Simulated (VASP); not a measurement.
# YIr2 in VASP: notebook

The runs below take YIr2 through single point, relaxation of cell and atoms, with r2SCAN.

All numbers are computed with VASP 6.6.1; they aren't measurements. Logs are shortened: lines on timing, memory, paths and dates and some standing lists are left out, and cuts for length are marked.

## (1) The cell of the first run

Symmetry: Fd-3m, No. 227, cubic system. The conventional cell has a = 7.465 Å, b = 7.465 Å, c = 7.465 Å, α = 90.00°, β = 90.00°, γ = 90.00°. Within 4.1 Å of Y (site symmetry -43m) lie 12 Ir at 3.09 Å and 4 Y at 3.23 Å. Ir (site symmetry -3m) has 6 Ir at 2.64 Å and 6 Y at 3.09 Å within 3.5 Å.

## (2) Single point, r2SCAN

File POSCAR:

```
YIr2
1.0
    0.0000000000      3.7325222300      3.7325222300
    3.7325222300      0.0000000000      3.7325222300
    3.7325222300      3.7325222300      0.0000000000
Y Ir
2 4
Direct
    0.0000000000      0.0000000000      0.0000000000
    0.2500000000      0.2500000000      0.2500000000
    0.6250000000      0.6250000000      0.6250000000
    0.1250000000      0.6250000000      0.6250000000
    0.6250000000      0.6250000000      0.1250000000
    0.6250000000      0.1250000000      0.6250000000
```

File INCAR.step1:

```
SYSTEM = YIr2
ALGO = Normal ; EDIFF = 1E-4
ENCUT = 520 ; GGA = PE
ISMEAR = -1 ; LASPH = .TRUE.
LCHARG = .FALSE. ; LREAL = .FALSE.
LWAVE = .TRUE. ; NBANDS = 38
NELM = 100 ; PREC = Accurate
SIGMA = 0.1
```

File INCAR.step2:

```
SYSTEM = YIr2
ALGO = Normal ; EDIFF = 1E-6
ENCUT = 520 ; ISIF = 2
ISMEAR = -1 ; ISTART = 1
LASPH = .TRUE. ; LCHARG = .FALSE.
LMIXTAU = .TRUE. ; LREAL = .FALSE.
LWAVE = .FALSE. ; METAGGA = R2SCAN
NBANDS = 38 ; NELM = 100
PREC = Accurate ; SIGMA = 0.1
```

File KPOINTS:

```
k-points
0
G
  8 8 8
  0 0 0
```

Potentials or basis: VASP PAW PBE potentials, release 64 (Y_sv, Ir).

Run with:

```bash
$ cat potpaw_PBE.64/Y_sv/POTCAR potpaw_PBE.64/Ir/POTCAR > POTCAR
$ cp INCAR.step1 INCAR
$ mpirun -np 1 vasp_std > vasp.out
$ cp INCAR.step2 INCAR
$ mpirun -np 1 vasp_std > vasp.out
```

OUTCAR:

```text
SYSTEM = YIr2
   EDIFF = 1E-6
   ENCUT = 520
   ISIF = 2
   ISMEAR = -1
   ISTART = 1
   LASPH = .TRUE.
   LREAL = .FALSE.
   METAGGA = R2SCAN
   NELM = 100
   PREC = Accurate

 ion  position               nearest neighbor table
   1  0.000  0.000  0.000-   4 3.09   5 3.09   6 3.09   3 3.09   4 3.09   5 3.09   3 3.09   4 3.09
                             6 3.09   3 3.09   5 3.09   6 3.09   2 3.23   2 3.23   2 3.23   2 3.23
   2  0.250  0.250  0.250-   4 3.09   5 3.09   6 3.09   3 3.09   4 3.09   6 3.09   3 3.09   4 3.09
                             5 3.09   3 3.09   5 3.09   6 3.09   1 3.23   1 3.23   1 3.23   1 3.23
   3  0.625  0.625  0.625-   4 2.64   5 2.64   6 2.64   5 2.64   6 2.64   4 2.64   1 3.09   2 3.09
                             1 3.09   2 3.09   1 3.09   2 3.09
   4  0.125  0.625  0.625-   3 2.64   5 2.64   6 2.64   3 2.64   5 2.64   6 2.64   1 3.09   2 3.09
                             2 3.09   1 3.09   2 3.09   1 3.09
   5  0.625  0.625  0.125-   3 2.64   3 2.64   4 2.64   6 2.64   6 2.64   4 2.64   1 3.09   2 3.09
                             1 3.09   2 3.09   1 3.09   2 3.09
   6  0.625  0.125  0.625-   3 2.64   5 2.64   3 2.64   4 2.64   5 2.64   4 2.64   1 3.09   2 3.09
                             1 3.09   2 3.09   1 3.09   2 3.09

  LATTYP: Found a face centered cubic cell.
 ALAT       =     7.4650444600

  Lattice vectors:

 A1 = (   0.0000000000,   3.7325222300,   3.7325222300)
 A2 = (   3.7325222300,   0.0000000000,   3.7325222300)
 A3 = (   3.7325222300,   3.7325222300,   0.0000000000)

Analysis of symmetry for initial positions (statically):
=====================================================================
 Subroutine PRICEL returns:
 Original cell was already a primitive cell.

 Routine SETGRP: Setting up the symmetry group for a
 face centered cubic supercell.

 Subroutine GETGRP returns: Found 48 space group operations
 (whereof 24 operations were pure point group operations)
 out of a pool of 48 trial point group operations.

The static configuration has the point symmetry T_d .
 The point group associated with its full space group is O_h .

Analysis of symmetry for dynamics (positions and initial velocities):
=====================================================================
 Subroutine PRICEL returns:
 Original cell was already a primitive cell.

 Routine SETGRP: Setting up the symmetry group for a
 face centered cubic supercell.

 Subroutine GETGRP returns: Found 48 space group operations
 (whereof 24 operations were pure point group operations)
 out of a pool of 48 trial point group operations.

The dynamic configuration has the point symmetry T_d .
 The point group associated with its full space group is O_h .

 Subroutine INISYM returns: Found 48 space group operations
 (whereof 24 operations are pure point group operations),
 and found     1 'primitive' translations

----------------------------------------------------------------------------------------

                                     Primitive cell

  volume of cell :     104.0009

  direct lattice vectors                    reciprocal lattice vectors
     0.000000000  3.732522230  3.732522230    -0.133957675  0.133957675  0.133957675
     3.732522230  0.000000000  3.732522230     0.133957675 -0.133957675  0.133957675
     3.732522230  3.732522230  0.000000000     0.133957675  0.133957675 -0.133957675

  length of vectors
     5.278583560  5.278583560  5.278583560     0.232021499  0.232021499  0.232021499

  position of ions in fractional coordinates (direct lattice)
     0.000000000  0.000000000  0.000000000
     0.250000000  0.250000000  0.250000000
     0.625000000  0.625000000  0.625000000
     0.125000000  0.625000000  0.625000000
     0.625000000  0.625000000  0.125000000
     0.625000000  0.125000000  0.625000000

  ion indices of the primitive-cell ions
   primitive index   ion index
                 1           1
                 2           2
                 3           3
                 4           4
                 5           5
                 6           6

----------------------------------------------------------------------------------------

 KPOINTS: k-points

Automatic generation of k-mesh.
 Grid dimensions read from file:
 generate k-points for:    8    8    8

 Generating k-lattice:

  Cartesian coordinates                     Fractional coordinates (reciprocal lattice)
    -0.016744709  0.016744709  0.016744709     0.125000000  0.000000000  0.000000000
     0.016744709 -0.016744709  0.016744709     0.000000000  0.125000000  0.000000000
     0.016744709  0.016744709 -0.016744709     0.000000000  0.000000000  0.125000000

  Length of vectors
     0.029002687  0.029002687  0.029002687

  Shift w.r.t. Gamma in fractional coordinates (k-lattice)
     0.000000000  0.000000000  0.000000000

 Subroutine IBZKPT returns following result:
 ===========================================

 Found     29 irreducible k-points:

 Following reciprocal coordinates:
            Coordinates               Weight
  0.000000  0.000000  0.000000      1.000000
  0.125000  0.000000  0.000000      8.000000
  0.250000  0.000000  0.000000      8.000000
  0.375000  0.000000  0.000000      8.000000
  0.500000  0.000000  0.000000      4.000000
  0.125000  0.125000  0.000000      6.000000
[... 16 lines left out ...]
  0.500000  0.250000  0.125000     48.000000
 -0.375000  0.250000  0.125000     24.000000
 [... further k-points ...]
   k-points           NKPTS =     29   k-points in BZ     NKDIM =     29   number of bands    NBANDS=     38
   number of dos      NEDOS =    301   number of ions     NIONS =      6
   total plane-waves  NPLWV =  64000
   dimension x,y,z NGX =    40 NGY =   40 NGZ =   40
   dimension x,y,z NGXF=    80 NGYF=   80 NGZF=   80
   ions per type =               2   4
   NGX,Y,Z   is equivalent  to a cutoff of  12.60, 12.60, 12.60 a.u.
   NGXF,Y,Z  is equivalent  to a cutoff of  25.20, 25.20, 25.20 a.u.
 SYSTEM =  YIr2
   PREC   = accura    normal or accurate (medium, high low for compatibility)
   ISTART =      1    job   : 0-new  1-cont  2-samecut
   ICHARG =      0    charge: 1-file 2-atom 10-const
   ISPIN  =      1    spin polarized calculation?
   LNONCOLLINEAR =      F non collinear calculations
   LSORBIT =      F    spin-orbit coupling
   LASPH  =      T    aspherical Exc in radial PAW
   ENCUT  =  520.0 eV  38.22 Ry    6.18 a.u.   9.81  9.81  9.81*2*pi/ulx,y,z
   NELM   =    100;   NELMIN=  2; NELMDL=  0     # of ELM steps
   EDIFF  = 0.1E-05   stopping-criterion for ELM
   LREAL  =      F    real-space projection
   EDIFFG = 0.1E-04   stopping-criterion for IOM
   NSW    =      0    number of steps for IOM
   IBRION =     -1    ionic relax: 0-MD 1-quasi-New 2-CG
   NFREE  =      0    steps in history (QN), initial steepest desc. (CG)
   ISIF   =      2    stress and relaxation
   ISYM   =      2    0-nonsym 1-usesym 2-fastsym
   POTIM  = 0.5000    time-step for ionic-motion
   TEBEG  =    0.0;   TEEND  =   0.0 temperature during run
   PSTRESS=    0.0 pullay stress
   NELECT =      58.0000    total number of electrons
   NUPDOWN=      -1.0000    fix difference up-down
   EMIN   =  10.00;   EMAX   =-10.00  energy-range for DOS
   EFERMI =   0.00;   METHOD = LEGACY
   ISMEAR =    -1;   SIGMA  =   0.10  broadening in eV -4-tet -1-fermi 0-gaus
   EFERMI_NEDOS =   21; number of points for ismear=-14 and -15
   IALGO  =     38    algorithm
   IMIX   =      4    mixing-type and parameters
     AMIX     =   0.40;   BMIX     =  1.00
     AMIX_MAG =   1.60;   BMIX_MAG =  1.00
  volume/ion in A,a.u.               =      17.33       116.97
  Fermi-wavevector in a.u.,A,eV,Ry     =   1.347530  2.546462 24.705962  1.815837
  Thomas-Fermi vector in A             =   2.475273
   LORBIT       =      0    0 simple, 1 ext, 2 COOP (PROOUT), +10 PAW based schemes
   METAGGA = R2SCAN    functional components
   LHFCALC =     F    Hartree Fock is set to
   AEXX    =    0.0000 exact exchange contribution
   IVDW    =     0    specifies the selected vdW correction
   LEPSILON=     F    determine dielectric tensor
   LRPA    =     F    only Hartree local field effects (RPA)
 non-spin polarized calculation
  energy-cutoff  :      520.00
  volume of cell :      104.00
 maximum number of plane-waves:      2826
   NGX = 19   NGY = 19   NGZ = 19

 number of electron      57.9999996 magnetization

 Free energy of the ion-electron system (eV)
  ---------------------------------------------------
  ext. energy  EPLUGINS =         0.00000000
  ---------------------------------------------------
  free energy    TOTEN  =      -255.41453756 eV

  energy without entropy =     -255.29978977  energy(sigma->0) =     -255.35716367

 E-fermi :   7.4840     XC(G=0): -13.5461

 val. band max:        7.4778901896   @ k =   0.1250   0.1250   0.0000
 cond. band min:       7.4870434226   @ k =   0.2500   0.1250   0.0000
 fundamental gap:      0.0091532330
 Fermi energy:         7.4840152156

 k-point     1 :       0.0000    0.0000    0.0000
  band No.  band energies     occupation
      1     -36.3510      2.00000
      2     -36.1941      2.00000
      3     -15.9214      2.00000
      4     -15.9214      2.00000
      5     -15.9214      2.00000
      6     -15.5152      2.00000
[... 30 lines left out ...]
     37      10.5841      0.00000
     38      10.5841      0.00000

 k-point     2 :       0.1250    0.0000    0.0000
  band No.  band energies     occupation
      1     -36.3464      2.00000
      2     -36.1986      2.00000
      3     -15.9264      2.00000
      4     -15.9264      2.00000
      5     -15.9173      2.00000
      6     -15.5238      2.00000
[... 30 lines left out ...]
     37      10.4968      0.00000
     38      11.0281      0.00000
[... 859 lines left out ...]
     37      10.6670      0.00000
     38      12.0589      0.00000

 k-point    24 :      -0.3750    0.2500    0.1250
  band No.  band energies     occupation
      1     -36.2990      2.00000
      2     -36.2450      2.00000
      3     -16.0199      2.00000
      4     -15.9730      2.00000
      5     -15.8335      2.00000
      6     -15.6077      2.00000
[... 30 lines left out ...]
     37      11.0479      0.00000
     38      11.3757      0.00000

 [... further k-points ...]

------------------------ aborting loop because EDIFF is reached ----------------------------------------

  FORCE on cell =-STRESS in cart. coord.  units (eV):
  Direction    XX          YY          ZZ          XY          YZ          ZX
  --------------------------------------------------------------------------------------
  -------------------------------------------------------------------------------------
  Total        5.0349916      5.0349916      5.0349916      0.0000000      0.0000000     -0.0000000
  in kB       77.5661301     77.5661301     77.5661301      0.0000000      0.0000000     -0.0000000
  external PRESSURE =      77.5661301 kB  Pullay stress =       0.0000000 kB

 VOLUME and BASIS-vectors are now :
 -----------------------------------------------------------------------------
  energy-cutoff  :      520.00
  volume of cell :      104.00
      direct lattice vectors                 reciprocal lattice vectors
     0.000000000  3.732522230  3.732522230    -0.133957675  0.133957675  0.133957675
     3.732522230  0.000000000  3.732522230     0.133957675 -0.133957675  0.133957675
     3.732522230  3.732522230  0.000000000     0.133957675  0.133957675 -0.133957675

 POSITION                                       TOTAL-FORCE (eV/Angst)
 -----------------------------------------------------------------------------------
      0.00000      0.00000      0.00000        -0.000000     -0.000000     -0.000000
      1.86626      1.86626      1.86626         0.000000      0.000000      0.000000
      4.66565      4.66565      4.66565         0.000000     -0.000000     -0.000000
      4.66565      2.79939      2.79939         0.000000     -0.000000     -0.000000
      2.79939      2.79939      4.66565         0.000000     -0.000000     -0.000000
      2.79939      4.66565      2.79939         0.000000     -0.000000     -0.000000
 -----------------------------------------------------------------------------------
    total drift:                                0.000000      0.000000      0.000000

  FREE ENERGIE OF THE ION-ELECTRON SYSTEM (eV)
  ---------------------------------------------------
  free  energy   TOTEN  =      -255.4145375600 eV

  energy  without entropy=     -255.2997897725  energy(sigma->0) =     -255.35716367
```

Wall time 15 min (1 thread of AMD EPYC 7R43 (Zen 3), shared host); peak memory 0.28 GiB.

Results:

| Quantity | Value |
| --- | --- |
| Free energy | -255.4145 eV |
| Pressure | 7.8 GPa |
| Band gap on the k mesh | zero (bands 29 and 30 overlap by 0.61 eV) |

Levels at points of the mesh, in eV from the Fermi level:
```csv
k point,band 27,band 28,band 29,band 30,band 31,band 32
"(0.00, 0.00, 0.00)",-0.71,-0.71,-0.04,-0.04,-0.04,1.18
"(0.50, 0.00, 0.00)",-0.90,-0.33,-0.33,1.17,1.17,1.19
"(0.50, 0.50, 0.00)",-0.69,-0.69,-0.58,-0.58,0.73,0.73
```

Caveat: the cell stands under pressure; the PAW data sets were made with another functional, which shifts forces and pressure a little; spin-orbit coupling is left out, which moves the levels of the heavy elements.

## (3) Single point, r2SCAN

This run uses another cell than the first one, of 17.86 Å³/atom.

File POSCAR:

```
YIr2
1.0
   -0.0072058831      3.7660352591      3.7661303886
    3.7662135979     -0.0072980084      3.7662225139
    3.7661752653      3.7660890518     -0.0072596758
Y Ir
2 4
Direct
    0.0012510322      0.0003124863      0.0006593252
    0.2505716317      0.2495352315      0.2499378928
    0.6260048409      0.6248462893      0.6253344792
    0.1259444541      0.6248563398      0.6252425298
    0.6258981667      0.6249899092      0.1253162397
    0.6258909635      0.1249262671      0.6253502167
```

File INCAR.step1:

```
PREC = Accurate ; ENCUT = 520
ISMEAR = -1 ; SIGMA = 0.1
LREAL = F ; LASPH = T
NELM = 60 ; NBANDS = 38
ISYM = 0 ; GGA = PE
ALGO = Normal ; EDIFF = 1E-4
LWAVE = T ; LCHARG = F
```

File INCAR.step2:

```
PREC = Accurate ; ENCUT = 520
EDIFF = 1E-6 ; ISMEAR = -1
SIGMA = 0.1 ; LREAL = F
LASPH = T ; NELM = 60
ALGO = Normal ; ISIF = 2
LWAVE = F ; LCHARG = F
METAGGA = R2SCAN ; LMIXTAU = T
NBANDS = 38 ; ISYM = 0
ISTART = 1
```

File KPOINTS:

```
Automatic mesh
0
Gamma
  4 4 4
  0.5 0.5 0.5
```

Potentials or basis: VASP PAW PBE potentials, release 64 (Y_sv, Ir).

Run with:

```bash
$ cat potpaw_PBE.64/Y_sv/POTCAR potpaw_PBE.64/Ir/POTCAR > POTCAR
$ cp INCAR.step1 INCAR
$ mpirun -np 1 vasp_std > vasp.out
$ cp INCAR.step2 INCAR
$ mpirun -np 1 vasp_std > vasp.out
```

Wall time 4.9 min (1 thread of Intel Xeon Platinum 8559C (Emerald Rapids), shared host); peak memory 0.34 GiB.

The run converged. Its results:

* Free energy: -255.5046 eV
* Pressure: 0.8 GPa
* Largest force: 0.007 eV/Å
* Band gap on the k mesh: zero (bands 29 and 30 overlap by 0.17 eV)

Forces on the atoms (eV/Å):
```
Y   -0.005 -0.002 -0.004
Y    0.004  0.003  0.003
Ir   0.000 -0.003 -0.001
Ir   0.003  0.001  0.001
Ir  -0.001  0.000  0.000
Ir  -0.002  0.001  0.000
```

Levels at points of the mesh, in eV from the Fermi level:
| k point | band 26 | band 27 | band 28 | band 29 | band 30 | band 31 | band 32 | band 33 |
| --- | --- | --- | --- | --- | --- | --- | --- | --- |
| (0.12, 0.12, 0.12) | -0.76 | -0.29 | -0.29 | -0.23 | 0.14 | 0.14 | 0.59 | 2.34 |

Caveat: the k points lie up to 0.36 Å⁻¹ apart; the PAW data sets were made with another functional, which shifts forces and pressure a little; spin-orbit coupling is left out, which moves the levels of the heavy elements.

## (4) Relaxation of cell and atoms, r2SCAN

File POSCAR:

```
YIr2
1.0
    0.0000000000      3.7325222300      3.7325222300
    3.7325222300      0.0000000000      3.7325222300
    3.7325222300      3.7325222300      0.0000000000
Y Ir
2 4
Direct
    0.0000000000      0.0000000000      0.0000000000
    0.2500000000      0.2500000000      0.2500000000
    0.6250000000      0.6250000000      0.6250000000
    0.1250000000      0.6250000000      0.6250000000
    0.6250000000      0.6250000000      0.1250000000
    0.6250000000      0.1250000000      0.6250000000
```

File INCAR.step1:

```
PREC = Accurate ; ENCUT = 600
ISMEAR = -1 ; SIGMA = 0.1
LREAL = F ; LASPH = T
NELM = 60 ; GGA = PE
ALGO = Normal ; EDIFF = 1E-4
LWAVE = T ; LCHARG = F
```

File INCAR.step2:

```
PREC = Accurate ; ENCUT = 600
EDIFF = 1E-7 ; ISMEAR = -1
SIGMA = 0.1 ; LREAL = F
LASPH = T ; NELM = 60
ALGO = Normal ; ISIF = 3
LWAVE = F ; LCHARG = F
METAGGA = R2SCAN ; LMIXTAU = T
IBRION = 2 ; NSW = 60
EDIFFG = -0.01 ; ISTART = 1
```

File KPOINTS:

```
Automatic mesh
0
Gamma
  4 4 4
```

Run with:

```bash
$ cat potpaw_PBE.64/Y_sv/POTCAR potpaw_PBE.64/Ir/POTCAR > POTCAR
$ cp INCAR.step1 INCAR
$ mpirun -np 1 vasp_std > vasp.out
$ cp INCAR.step2 INCAR
$ mpirun -np 1 vasp_std > vasp.out
```

Wall time 8.5 min (1 thread of Intel Xeon Platinum 8559C (Emerald Rapids), shared host); peak memory 0.3 GiB.

The run converged. Its results:

- Free energy: -255.4826 eV
- Relaxed volume: 17.94 Å³/atom
- Relaxed cell: a = 5.339 Å, b = 5.339 Å, c = 5.339 Å, α = 60.00°, β = 60.00°, γ = 60.00°
- Space group after relaxing (to 0.1 Å): Fd-3m (No. 227)
- Energy gained by relaxing: 14.4 meV/atom
- Ionic steps: 4
- Pressure after relaxing: 0.0 GPa
- Band gap on the k mesh: zero (bands 29 and 30 overlap by 0.58 eV)

Step by step:
```csv
step,energy change (eV),largest force (eV/Å),pressure (GPa),volume (Å³)
1,0.0000,0.0000,7.93,104.00
2,0.4214,0.0000,-15.20,117.46
3,-0.0864,0.0000,-0.22,107.74
4,-0.0865,0.0000,-0.01,107.64
```

Final structure:
```
Y Ir
1.0
     0.00000    3.77550    3.77550
     3.77550    0.00000    3.77550
     3.77550    3.77550    0.00000
Y Ir
2 4
Direct
  0.00000 0.00000 0.00000
  0.25000 0.25000 0.25000
  0.62500 0.62500 0.62500
  0.12500 0.62500 0.62500
  0.62500 0.62500 0.12500
  0.62500 0.12500 0.62500
```

Levels at points of the mesh, in eV from the Fermi level:
| k point | band 26 | band 27 | band 28 | band 29 | band 30 | band 31 | band 32 | band 33 |
| --- | --- | --- | --- | --- | --- | --- | --- | --- |
| (0.00, 0.00, 0.00) | -0.72 | -0.70 | -0.70 | -0.05 | -0.05 | -0.05 | 1.10 | 2.32 |
| (0.50, 0.00, 0.00) | -0.88 | -0.88 | -0.34 | -0.34 | 1.14 | 1.17 | 1.17 | 1.78 |
| (0.50, 0.50, 0.00) | -2.61 | -0.68 | -0.68 | -0.58 | -0.58 | 0.70 | 0.70 | 2.72 |

Caveat: the k points lie up to 0.36 Å⁻¹ apart in the final cell, too coarse for converged energies and pressures of a metal; the PAW data sets were made with another functional, which shifts forces and pressure a little; spin-orbit coupling is left out, which moves the levels of the heavy elements. Zero-point motion and thermal expansion aren't in these numbers.

## (5) Overview

```tsv
task	cell	k mesh	cutoff (eV)	gap on the mesh (eV)	pressure (GPa)
single point	a = 5.279 Å, angles 60.0°, 6 atoms	8 × 8 × 8	520	none	7.8
single point	a = 5.326 Å, angles 60.1°, 6 atoms	4 × 4 × 4, shifted	520	none	0.8
relaxation of cell and atoms	relaxed from a = 5.279 Å, angles 60.0°, 6 atoms	4 × 4 × 4	600	none	0.0
```

Alike in all rows: level r2SCAN; potentials or basis VASP PAW PBE potentials, release 64 (Y_sv, Ir); no spin polarisation; smearing fermi-dirac 0.1 eV.

Caveats: some runs use coarse meshes; the PAW data sets were made with another functional, which shifts forces and pressure a little; spin-orbit coupling is left out, which moves the levels of the heavy elements; the cell stands under pressure (at least some runs).

Absolute energies hang on the potentials; compare differences alone.
